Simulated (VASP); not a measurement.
# YSe (P1) in VASP: single point with PBEsol

Aim: the single point of YSe with PBEsol.

Everything below comes from runs of VASP 6.6.1. Logs are shortened: lines on timing, memory, paths and dates and some standing lists are left out, and cuts for length are marked.

## Step 1: The crystal as given

The typed cell holds 2 atoms: a = 4.023 Å, b = 4.023 Å, c = 4.023 Å, α = 60.00°, β = 60.00°, γ = 60.00°.

## Step 2: Single point, PBEsol

Contents of INCAR:

```
ALGO = Fast
EDIFF = 1E-6
ENCUT = 520
GGA = PS
ISIF = 2
ISMEAR = -5
LASPH = T
LCHARG = F
LREAL = F
LWAVE = F
NBANDS = 16
NELM = 100
PREC = Accurate
SIGMA = 0.15
```

Contents of KPOINTS:

```
k-points
0
Gamma
  10 10 10
```

Contents of POSCAR:

```
YSe
1.0
    0.0000000000      2.8444892400      2.8444892400
    2.8444892400      0.0000000000      2.8444892400
    2.8444892400      2.8444892400      0.0000000000
Y Se
1 1
Direct
    0.0223605878      0.0042306346      0.0176024956
    0.4776394122      0.4957693654      0.4823975044
```

Potentials or basis: VASP PAW PBE potentials, release 64 (Y_sv, Se).

Started as:

```
$ cat potpaw_PBE.64/Y_sv/POTCAR potpaw_PBE.64/Se/POTCAR > POTCAR
$ mpirun -np 1 vasp_std > vasp.out
```

OUTCAR:

```text
EDIFF = 1E-6
   ENCUT = 520
   GGA = PS
   ISIF = 2
   ISMEAR = -5
   LASPH = T
   LREAL = F
   NELM = 100
   PREC = Accurate

 ion  position               nearest neighbor table
   1  0.022  0.004  0.018-   2 2.62   2 2.71   2 2.73   2 2.98   2 3.01   2 3.08
   2  0.478  0.496  0.482-   1 2.62   1 2.71   1 2.73   1 2.98   1 3.01   1 3.08

  LATTYP: Found a face centered cubic cell.
 ALAT       =     5.6889784800

  Lattice vectors:

 A1 = (   0.0000000000,   2.8444892400,   2.8444892400)
 A2 = (   2.8444892400,   0.0000000000,   2.8444892400)
 A3 = (   2.8444892400,   2.8444892400,   0.0000000000)

Analysis of symmetry for initial positions (statically):
=====================================================================
 Subroutine PRICEL returns:
 Original cell was already a primitive cell.

 Routine SETGRP: Setting up the symmetry group for a
 face centered cubic supercell.

 Subroutine GETGRP returns: Found  1 space group operations
 (whereof  1 operations were pure point group operations)
 out of a pool of 48 trial point group operations.

The static configuration has the point symmetry C_1 .

Analysis of symmetry for dynamics (positions and initial velocities):
=====================================================================
 Subroutine PRICEL returns:
 Original cell was already a primitive cell.

 Routine SETGRP: Setting up the symmetry group for a
 face centered cubic supercell.

 Subroutine GETGRP returns: Found  1 space group operations
 (whereof  1 operations were pure point group operations)
 out of a pool of 48 trial point group operations.

The dynamic configuration has the point symmetry C_1 .

 Subroutine INISYM returns: Found  1 space group operations
 (whereof  1 operations are pure point group operations),
 and found     1 'primitive' translations

----------------------------------------------------------------------------------------

                                     Primitive cell

  volume of cell :      46.0302

  direct lattice vectors                    reciprocal lattice vectors
     0.000000000  2.844489240  2.844489240    -0.175778482  0.175778482  0.175778482
     2.844489240  0.000000000  2.844489240     0.175778482 -0.175778482  0.175778482
     2.844489240  2.844489240  0.000000000     0.175778482  0.175778482 -0.175778482

  length of vectors
     4.022715261  4.022715261  4.022715261     0.304457261  0.304457261  0.304457261

  position of ions in fractional coordinates (direct lattice)
     0.022360588  0.004230635  0.017602496
[... 83 lines left out ...]
   NSW    =      0    number of steps for IOM
   IBRION =     -1    ionic relax: 0-MD 1-quasi-New 2-CG
   NFREE  =      0    steps in history (QN), initial steepest desc. (CG)
   ISIF   =      2    stress and relaxation
   ISYM   =      2    0-nonsym 1-usesym 2-fastsym
   POTIM  = 0.5000    time-step for ionic-motion
   TEBEG  =    0.0;   TEEND  =   0.0 temperature during run
   PSTRESS=    0.0 pullay stress
   NELECT =      17.0000    total number of electrons
   NUPDOWN=      -1.0000    fix difference up-down
   EMIN   =  10.00;   EMAX   =-10.00  energy-range for DOS
   EFERMI =   0.00;   METHOD = LEGACY
   ISMEAR =    -5;   SIGMA  =   0.15  broadening in eV -4-tet -1-fermi 0-gaus
   EFERMI_NEDOS =   21; number of points for ismear=-14 and -15
   IALGO  =     68    algorithm
   IMIX   =      4    mixing-type and parameters
     AMIX     =   0.40;   BMIX     =  1.00
     AMIX_MAG =   1.60;   BMIX_MAG =  1.00
  volume/ion in A,a.u.               =      23.02       155.31
  Fermi-wavevector in a.u.,A,eV,Ry     =   1.174564  2.219605 18.770619  1.379602
  Thomas-Fermi vector in A             =   2.310959
   LORBIT       =      0    0 simple, 1 ext, 2 COOP (PROOUT), +10 PAW based schemes
   GGA     = PS    functional components
   LHFCALC =     F    Hartree Fock is set to
   AEXX    =    0.0000 exact exchange contribution
   IVDW    =     0    specifies the selected vdW correction
   LEPSILON=     F    determine dielectric tensor
   LRPA    =     F    only Hartree local field effects (RPA)
 non-spin polarized calculation
 RMM-DIIS sequential band-by-band and
 Fermi weights with tetrahedron method with Bloechl corrections
  energy-cutoff  :      520.00
  volume of cell :       46.03
 maximum number of plane-waves:      1266
 NGX is ok and might be reduce to    30
   NGX = 15   NGY = 15   NGZ = 15

 number of electron      17.0000000 magnetization

 Free energy of the ion-electron system (eV)
  ---------------------------------------------------
  ext. energy  EPLUGINS =         0.00000000
  ---------------------------------------------------
  free energy    TOTEN  =       -14.07109297 eV

  energy without entropy =      -14.07109297  energy(sigma->0) =      -14.07109297

 E-fermi :   6.0034     XC(G=0): -10.4403

 val. band max:        6.0654103848   @ k =   0.1000   0.1000   0.3000
 cond. band min:       5.9534826732   @ k =   0.3000   0.3000   0.2000
 fundamental gap:     -0.1119277116
 Fermi energy:         6.0033772112

 k-point     1 :       0.0000    0.0000    0.0000
  band No.  band energies     occupation
      1     -37.3548      2.00000
      2     -17.3967      2.00000
      3     -17.3649      2.00000
      4     -17.3576      2.00000
      5      -9.1835      2.00000
      6       2.6958      2.00000
[... 433 lines left out ...]
      3     -17.3735      2.00000
      4     -17.3661      2.00000
      5      -9.0565      2.00000
      6       1.8298      2.00000
[... 8 lines left out ...]
     15      12.5265      0.00000
     16      16.7876      0.00000

 [... further k-points ...]

------------------------ aborting loop because EDIFF is reached ----------------------------------------

  FORCE on cell =-STRESS in cart. coord.  units (eV):
  Direction    XX          YY          ZZ          XY          YZ          ZX
  --------------------------------------------------------------------------------------
  -------------------------------------------------------------------------------------
  Total        0.4093662      1.8781895      0.7052966     -0.2465692     -0.3144963     -0.1333824
  in kB       14.2488452     65.3743085     24.5493212     -8.5823574    -10.9467004     -4.6426527
  external PRESSURE =      34.7241583 kB  Pullay stress =       0.0000000 kB

 VOLUME and BASIS-vectors are now :
 -----------------------------------------------------------------------------
  energy-cutoff  :      520.00
  volume of cell :       46.03
      direct lattice vectors                 reciprocal lattice vectors
     0.000000000  2.844489240  2.844489240    -0.175778482  0.175778482  0.175778482
     2.844489240  0.000000000  2.844489240     0.175778482 -0.175778482  0.175778482
     2.844489240  2.844489240  0.000000000     0.175778482  0.175778482 -0.175778482

 POSITION                                       TOTAL-FORCE (eV/Angst)
 -----------------------------------------------------------------------------------
      0.06210      0.11367      0.07564        -0.801182     -1.662467     -0.999032
      2.78239      2.73081      2.76885         0.801182      1.662467      0.999032
 -----------------------------------------------------------------------------------
    total drift:                                0.000395      0.000645      0.000406

  FREE ENERGIE OF THE ION-ELECTRON SYSTEM (eV)
  ---------------------------------------------------
  free  energy   TOTEN  =       -14.0710929749 eV

  energy  without entropy=      -14.0710929749  energy(sigma->0) =      -14.07109297
```

stdout:

```text
POSCAR found type information on POSCAR Y Se
 POSCAR found :  2 types and       2 ions
 scaLAPACK will be used
 -----------------------------------------------------------------------------
[... 36 lines left out ...]
|     Tetrahedron method does not include variations of the Fermi             |
|     occupations, so forces and stress will be inaccurate. We suggest        |
|     using a different smearing scheme ISMEAR = 1 or 2 for metals in         |
|     relaxations.                                                            |
|                                                                             |
 -----------------------------------------------------------------------------
```

Run time: 5.4 min. Hardware: 1 thread of Intel Xeon Platinum 8488C (Sapphire Rapids), shared host; peak memory 0.54 GiB.

Results:

```
Free energy            : -14.0711 eV
Pressure               : 3.5 GPa
Largest force          : 2.099 eV/Å
Band gap on the k mesh : none (metal or under the smearing width)
```

Forces in eV/Å, atoms in the order of the input:
```
Y   -0.801 -1.662 -0.999
Se   0.801  1.662  0.999
```

Caveat: the PAW data sets were made with another functional, which shifts forces and pressure a little; tetrahedron occupations give inexact forces and stress in metals.
